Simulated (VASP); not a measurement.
# Rb2LiGaF6 (R-3m) in VASP: electric field gradients with r2SCAN

Aim: the electric field gradients of Rb2LiGaF6 with r2SCAN.

Program: VASP 6.6.1. These are calculated values, not measurements. Logs are shortened: lines on timing, memory, paths and dates and some standing lists are left out, and cuts for length are marked.

## Step 1: The cell of the first run

Symmetry: R-3m, No. 166, trigonal system. Conventional cell: a = 5.863 Å, b = 5.863 Å, c = 28.563 Å, α = 90.00°, β = 90.00°, γ = 120.00°. Within 4.1 Å of Rb (site symmetry 3m) lie 12 F at 2.94 to 3.01 Å and 4 Ga at 3.56 to 3.65 Å and 3 Li at 3.76 Å and 6 Rb at 4.05 Å. Rb (site symmetry 3m) has 12 F at 2.86 to 3.09 Å and 4 Li at 3.44 Å and 3 Ga at 3.67 Å within 3.8 Å. Li (site symmetry 3m) has 6 F at 2.01 to 2.19 Å and 1 Ga at 2.75 Å within 2.8 Å. Within 2.6 Å of Ga (site symmetry -3m) lie 6 F at 1.93 Å. Ga (site symmetry -3m) has 6 F at 1.91 Å within 2.5 Å. F (site symmetry m) has 1 Ga at 1.91 Å and 1 Li at 2.19 Å within 2.5 Å. F (site symmetry m) has 1 Ga at 1.93 Å and 1 Li at 2.01 Å within 2.6 Å.

## Step 2: Electric field gradients, r2SCAN

Input file POSCAR:

```
Rb2LiGaF6
1.0
    2.9315000000      1.6925023141      9.5210000000
   -2.9315000000      1.6925023141      9.5210000000
    0.0000000000     -3.3850046283      9.5210000000
Rb Li Ga F
4 2 2 12
Direct
    0.1276495378      0.1276495378      0.1276495378
    0.8723504622      0.8723504622      0.8723504622
    0.2833060538      0.2833060538      0.2833060538
    0.7166939462      0.7166939462      0.7166939462
    0.4038696141      0.4038696141      0.4038696141
    0.5961303859      0.5961303859      0.5961303859
    0.0000000000      0.0000000000      0.0000000000
    0.5000000000      0.5000000000      0.5000000000
    0.6083764671      0.1604204754      0.6083764671
    0.6083764671      0.6083764671      0.1604204754
    0.1604204754      0.6083764671      0.6083764671
    0.3916235329      0.8395795246      0.3916235329
    0.8395795246      0.3916235329      0.3916235329
    0.3916235329      0.3916235329      0.8395795246
    0.8046786425      0.2756880774      0.8046786425
    0.8046786425      0.8046786425      0.2756880774
    0.2756880774      0.8046786425      0.8046786425
    0.1953213575      0.7243119226      0.1953213575
    0.7243119226      0.1953213575      0.1953213575
    0.1953213575      0.1953213575      0.7243119226
```

Input file INCAR.step1:

```
PREC = Accurate
ENCUT = 520
ISMEAR = -1
SIGMA = 0.02
LREAL = Auto
LASPH = True
NELM = 100
NBANDS = 92
GGA = PE
ALGO = Normal
EDIFF = 1E-4
LWAVE = True
LCHARG = False
```

Input file INCAR.step2:

```
PREC = Accurate
ENCUT = 520
EDIFF = 1E-8
ISMEAR = -1
SIGMA = 0.02
LREAL = Auto
LASPH = True
NELM = 100
ALGO = Normal
ISIF = 2
LWAVE = False
LCHARG = False
METAGGA = R2SCAN
LMIXTAU = True
LEFG = True
NBANDS = 92
ISTART = 1
```

Input file KPOINTS:

```
regular mesh
0
Gamma
  5 5 5
```

Potentials or basis: VASP PAW PBE potentials, release 64 (Rb_sv, Li_sv, Ga_d, F).

On the command line:

```console
$ cat potpaw_PBE.64/Rb_sv/POTCAR potpaw_PBE.64/Li_sv/POTCAR potpaw_PBE.64/Ga_d/POTCAR potpaw_PBE.64/F/POTCAR > POTCAR
$ cp INCAR.step1 INCAR
$ mpirun -np 1 vasp_std > vasp.out
$ cp INCAR.step2 INCAR
$ mpirun -np 1 vasp_std > vasp.out
```

OUTCAR:

```text
PREC = Accurate
   ENCUT = 520
   EDIFF = 1E-8
   ISMEAR = -1
   LREAL = Auto
   LASPH = True
   NELM = 100
   ISIF = 2
   METAGGA = R2SCAN
   ISTART = 1

 ion  position               nearest neighbor table
   1  0.128  0.128  0.128-  10 2.94  10 2.94   9 2.94  11 2.94   9 2.94  11 2.94  14 2.95  13 2.95
                            12 2.95  18 3.01  19 3.01  20 3.01   8 3.56   8 3.56   8 3.56   7 3.65
   2  0.872  0.872  0.872-  14 2.94  14 2.94  13 2.94  12 2.94  12 2.94  13 2.94  10 2.95   9 2.95
                            11 2.95  15 3.01  17 3.01  16 3.01   8 3.56   8 3.56   8 3.56   7 3.65
   3  0.283  0.283  0.283-  12 2.86  13 2.86  14 2.86  16 2.95  16 2.95  17 2.95  15 2.95  17 2.95
                            15 2.95  18 3.09  19 3.09  20 3.09   6 3.44   6 3.44   6 3.44   5 3.44
   4  0.717  0.717  0.717-   9 2.86  11 2.86  10 2.86  20 2.95  20 2.95  18 2.95  19 2.95  18 2.95
                            19 2.95  15 3.09  17 3.09  16 3.09   5 3.44   5 3.44   5 3.44   6 3.44
   5  0.404  0.404  0.404-  20 2.01  19 2.01  18 2.01  10 2.19  11 2.19   9 2.19   8 2.75   4 3.44
                             4 3.44   4 3.44   3 3.44   1 3.76   1 3.76   1 3.76
   6  0.596  0.596  0.596-  16 2.01  15 2.01  17 2.01  14 2.19  12 2.19  13 2.19   8 2.75   3 3.44
                             3 3.44   3 3.44   4 3.44   2 3.76   2 3.76   2 3.76
   7  0.000  0.000  0.000-  16 1.93  20 1.93  17 1.93  18 1.93  19 1.93  15 1.93   1 3.65   2 3.65
                             4 3.67   4 3.67   3 3.67   3 3.67   4 3.67   3 3.67
   8  0.500  0.500  0.500-   9 1.91  11 1.91  12 1.91  13 1.91  10 1.91  14 1.91   5 2.75   6 2.75
                             1 3.56   1 3.56   2 3.56   2 3.56   1 3.56   2 3.56
   9  0.608  0.160  0.608-   8 1.91   5 2.19   4 2.86   1 2.94   1 2.94   2 2.95
  10  0.608  0.608  0.160-   8 1.91   5 2.19   4 2.86   1 2.94   1 2.94   2 2.95
  11  0.160  0.608  0.608-   8 1.91   5 2.19   4 2.86   1 2.94   1 2.94   2 2.95
  12  0.392  0.840  0.392-   8 1.91   6 2.19   3 2.86   2 2.94   2 2.94   1 2.95
  13  0.840  0.392  0.392-   8 1.91   6 2.19   3 2.86   2 2.94   2 2.94   1 2.95
  14  0.392  0.392  0.840-   8 1.91   6 2.19   3 2.86   2 2.94   2 2.94   1 2.95
  15  0.805  0.276  0.805-   7 1.93   6 2.01   3 2.95   3 2.95   2 3.01   4 3.09
  16  0.805  0.805  0.276-   7 1.93   6 2.01   3 2.95   3 2.95   2 3.01   4 3.09
  17  0.276  0.805  0.805-   7 1.93   6 2.01   3 2.95   3 2.95   2 3.01   4 3.09
  18  0.195  0.724  0.195-   7 1.93   5 2.01   4 2.95   4 2.95   1 3.01   3 3.09
  19  0.724  0.195  0.195-   7 1.93   5 2.01   4 2.95   4 2.95   1 3.01   3 3.09
  20  0.195  0.195  0.724-   7 1.93   5 2.01   4 2.95   4 2.95   1 3.01   3 3.09

  LATTYP: Found a trigonal (rhomboedric) cell.
 ALAT       =    10.1048353442
 COS(alpha) =     0.8316739585

  Lattice vectors:

 A1 = (   2.9315000000,   1.6925023141,   9.5210000000)
 A2 = (  -2.9315000000,   1.6925023141,   9.5210000000)
 A3 = (   0.0000000000,  -3.3850046283,   9.5210000000)

Analysis of symmetry for initial positions (statically):
=====================================================================
 Subroutine PRICEL returns:
[... 1947 lines left out ...]

 VOLUME and BASIS-vectors are now :
 -----------------------------------------------------------------------------
  energy-cutoff  :      520.00
  volume of cell :      283.43
      direct lattice vectors                 reciprocal lattice vectors
     2.931500000  1.692502314  9.521000000     0.170561146  0.098473524  0.035010328
    -2.931500000  1.692502314  9.521000000    -0.170561146  0.098473524  0.035010328
     0.000000000 -3.385004628  9.521000000     0.000000000 -0.196947047  0.035010328

 POSITION                                       TOTAL-FORCE (eV/Angst)
 -----------------------------------------------------------------------------------
      0.00000     -0.00000      3.64605         0.000000      0.000000     -0.016696
      0.00000     -0.00000     24.91695         0.000000     -0.000000      0.016696
      0.00000     -0.00000      8.09207         0.000000     -0.000000      0.002416
      0.00000     -0.00000     20.47093         0.000000      0.000000     -0.002416
      0.00000     -0.00000     11.53573         0.000000      0.000000     -0.040433
      0.00000     -0.00000     17.02727         0.000000     -0.000000      0.040433
[... 12 lines left out ...]
      1.55074      0.89532     10.61548         0.138271      0.079831     -0.115077
      0.00000     -1.79064     10.61548         0.000000     -0.159661     -0.115077
 -----------------------------------------------------------------------------------
    total drift:                               -0.000000      0.000000     -0.000000

  FREE ENERGIE OF THE ION-ELECTRON SYSTEM (eV)
  ---------------------------------------------------
  free  energy   TOTEN  =      -182.3510033996 eV

  energy  without entropy=     -182.3510033996  energy(sigma->0) =     -182.35100340

 Electric field gradients (V/A^2)
---------------------------------------------------------------------
 ion       V_xx      V_yy      V_zz      V_xy      V_xz      V_yz
---------------------------------------------------------------------
   1      -3.387    -3.387     6.773    -0.000    -0.000     0.000
   2      -3.387    -3.387     6.773    -0.000    -0.000     0.000
   3      -3.396    -3.396     6.792     0.000     0.000     0.000
   4      -3.396    -3.396     6.792    -0.000     0.000     0.000
   5      -0.279    -0.279     0.558     0.000     0.000     0.000
   6      -0.279    -0.279     0.558     0.000     0.000     0.000
[... 12 lines left out ...]
  19      31.228   -22.910    -8.318    46.885   -56.295   -32.502
  20     -49.979    58.297    -8.318    -0.000    -0.000    65.004
---------------------------------------------------------------------

 Electric field gradients after diagonalization (V/A^2)
 (convention: |V_zz| > |V_xx| > |V_yy|)
----------------------------------------------------------------------
 ion       V_xx      V_yy      V_zz     asymmetry (V_yy - V_xx)/ V_zz
----------------------------------------------------------------------
   1      -3.387    -3.387     6.773       0.000
   2      -3.387    -3.387     6.773       0.000
   3      -3.396    -3.396     6.792       0.000
   4      -3.396    -3.396     6.792       0.000
   5      -0.279    -0.279     0.558       0.000
   6      -0.279    -0.279     0.558       0.000
[... 12 lines left out ...]
  19     -49.979   -48.051    98.030       0.020
  20     -49.979   -48.051    98.030       0.020
----------------------------------------------------------------------

           NMR quadrupolar parameters

 Cq : quadrupolar parameter    Cq=e*Q*V_zz/h
 eta: asymmetry parameters     (V_yy - V_xx)/ V_zz
 Q  : nuclear electric quadrupole moment in mb (millibarn)
----------------------------------------------------------------------
 ion       Cq(MHz)       eta       Q (mb)
----------------------------------------------------------------------
   1       0.016       0.000       1.000
   2       0.016       0.000       1.000
   3       0.016       0.000       1.000
   4       0.016       0.000       1.000
   5       0.001       0.000       1.000
   6       0.001       0.000       1.000
[... 12 lines left out ...]
  19       0.237       0.020       1.000
  20       0.237       0.020       1.000
----------------------------------------------------------------------
```

OUTCAR.step1:

```text
PREC = Accurate
   ENCUT = 520
   ISMEAR = -1
   LREAL = Auto
   LASPH = True
[... 2010 lines left out ...]
      0.00000     -0.00000     11.53573         0.000000      0.000000     -0.009269
      0.00000     -0.00000     17.02727         0.000000     -0.000000      0.009269
[... 12 lines left out ...]
      1.55074      0.89532     10.61548        -0.066706     -0.038513      0.046494
      0.00000     -1.79064     10.61548         0.000000      0.077026      0.046494
 -----------------------------------------------------------------------------------
    total drift:                               -0.000000      0.000000     -0.000000

  FREE ENERGIE OF THE ION-ELECTRON SYSTEM (eV)
  ---------------------------------------------------
  free  energy   TOTEN  =       -91.4645265149 eV

  energy  without entropy=      -91.4645265149  energy(sigma->0) =      -91.46452651
```

OSZICAR.step1:

```text
N       E                     dE             d eps       ncg     rms          rms(c)
DAV:   1     0.217261000584E+04    0.21726E+04   -0.71135E+04  4052   0.202E+03
DAV:   2     0.254231553951E+03   -0.19184E+04   -0.17980E+04  4216   0.621E+02
DAV:   3    -0.699900300095E+02   -0.32422E+03   -0.32004E+03  3812   0.222E+02
DAV:   4    -0.993028590128E+02   -0.29313E+02   -0.29164E+02  5424   0.645E+01
DAV:   5    -0.100750045786E+03   -0.14472E+01   -0.14419E+01  5944   0.114E+01    0.180E+01
DAV:   6    -0.914623718808E+02    0.92877E+01   -0.36984E+01  5584   0.407E+01    0.767E+00
DAV:   7    -0.915522681985E+02   -0.89896E-01   -0.37698E+00  4616   0.706E+00    0.459E+00
DAV:   8    -0.914774955022E+02    0.74773E-01   -0.61602E-01  4552   0.365E+00    0.134E+00
DAV:   9    -0.914617199482E+02    0.15776E-01   -0.11990E-01  5472   0.199E+00    0.396E-01
DAV:  10    -0.914640308683E+02   -0.23109E-02   -0.21500E-02  4680   0.569E-01    0.110E-01
DAV:  11    -0.914645363041E+02   -0.50544E-03   -0.31881E-03  5688   0.263E-01    0.503E-02
DAV:  12    -0.914645265149E+02    0.97892E-05   -0.47701E-04  3624   0.114E-01
   1 F= -.91464527E+02 E0= -.91464527E+02  d E =-.623487E-11
```

Wall time 2.1 h (1 thread of Intel Xeon 6975P-C (Granite Rapids), shared host); peak memory 1.4 GiB.

Results:

| Item | Value |
| --- | --- |
| Free energy | -182.3510 eV |
| Largest force | 0.263 eV/Å |
| Band gap on the k mesh | 7.22 eV |
| Largest electric field gradient by atom | Rb +6.8; Li +0.6; Ga +6.1, -17.3; F +81.6, +98.0 (each value once) V/Å² |

Forces in eV/Å, atoms in the order of the input:
```
Rb   0.000  0.000 -0.017
Rb   0.000  0.000  0.017
Rb   0.000  0.000  0.002
Rb   0.000  0.000 -0.002
Li   0.000  0.000 -0.040
Li   0.000  0.000  0.040
Ga   0.000  0.000  0.000
Ga   0.000  0.000  0.000
F   -0.199  0.115  0.128
F    0.000 -0.230  0.128
F    0.199  0.115  0.128
F    0.199 -0.115 -0.128
F   -0.199 -0.115 -0.128
F    0.000  0.230 -0.128
F    0.138 -0.080  0.115
F    0.000  0.160  0.115
F   -0.138 -0.080  0.115
F   -0.138  0.080 -0.115
F    0.138  0.080 -0.115
F    0.000 -0.160 -0.115
```

Electric field gradients, principal values (V/Å²):
| atom | least | middle | greatest (by size) |
| --- | --- | --- | --- |
| 1 Rb | -3.387 | -3.387 | 6.773 |
| 2 Rb | -3.387 | -3.387 | 6.773 |
| 3 Rb | -3.396 | -3.396 | 6.792 |
| 4 Rb | -3.396 | -3.396 | 6.792 |
| 5 Li | -0.279 | -0.279 | 0.558 |
| 6 Li | -0.279 | -0.279 | 0.558 |
| 7 Ga | -3.055 | -3.055 | 6.110 |
| 8 Ga | 8.650 | 8.650 | -17.300 |
| 9 F | -32.371 | -49.186 | 81.557 |
| 10 F | -32.371 | -49.186 | 81.557 |
| 11 F | -32.371 | -49.186 | 81.557 |
| 12 F | -32.371 | -49.186 | 81.557 |
| 13 F | -32.371 | -49.186 | 81.557 |
| 14 F | -32.371 | -49.186 | 81.557 |
| 15 F | -48.051 | -49.979 | 98.030 |
| 16 F | -48.051 | -49.979 | 98.030 |
| 17 F | -48.051 | -49.979 | 98.030 |
| 18 F | -48.051 | -49.979 | 98.030 |
| 19 F | -48.051 | -49.979 | 98.030 |
| 20 F | -48.051 | -49.979 | 98.030 |

Caveat: without QUAD_EFG the Cq values of the log hold for a quadrupole moment of 1 mb, not for the nuclei; the PAW data sets were made with another functional, which shifts forces and pressure a little. A k mesh can miss the band edges.
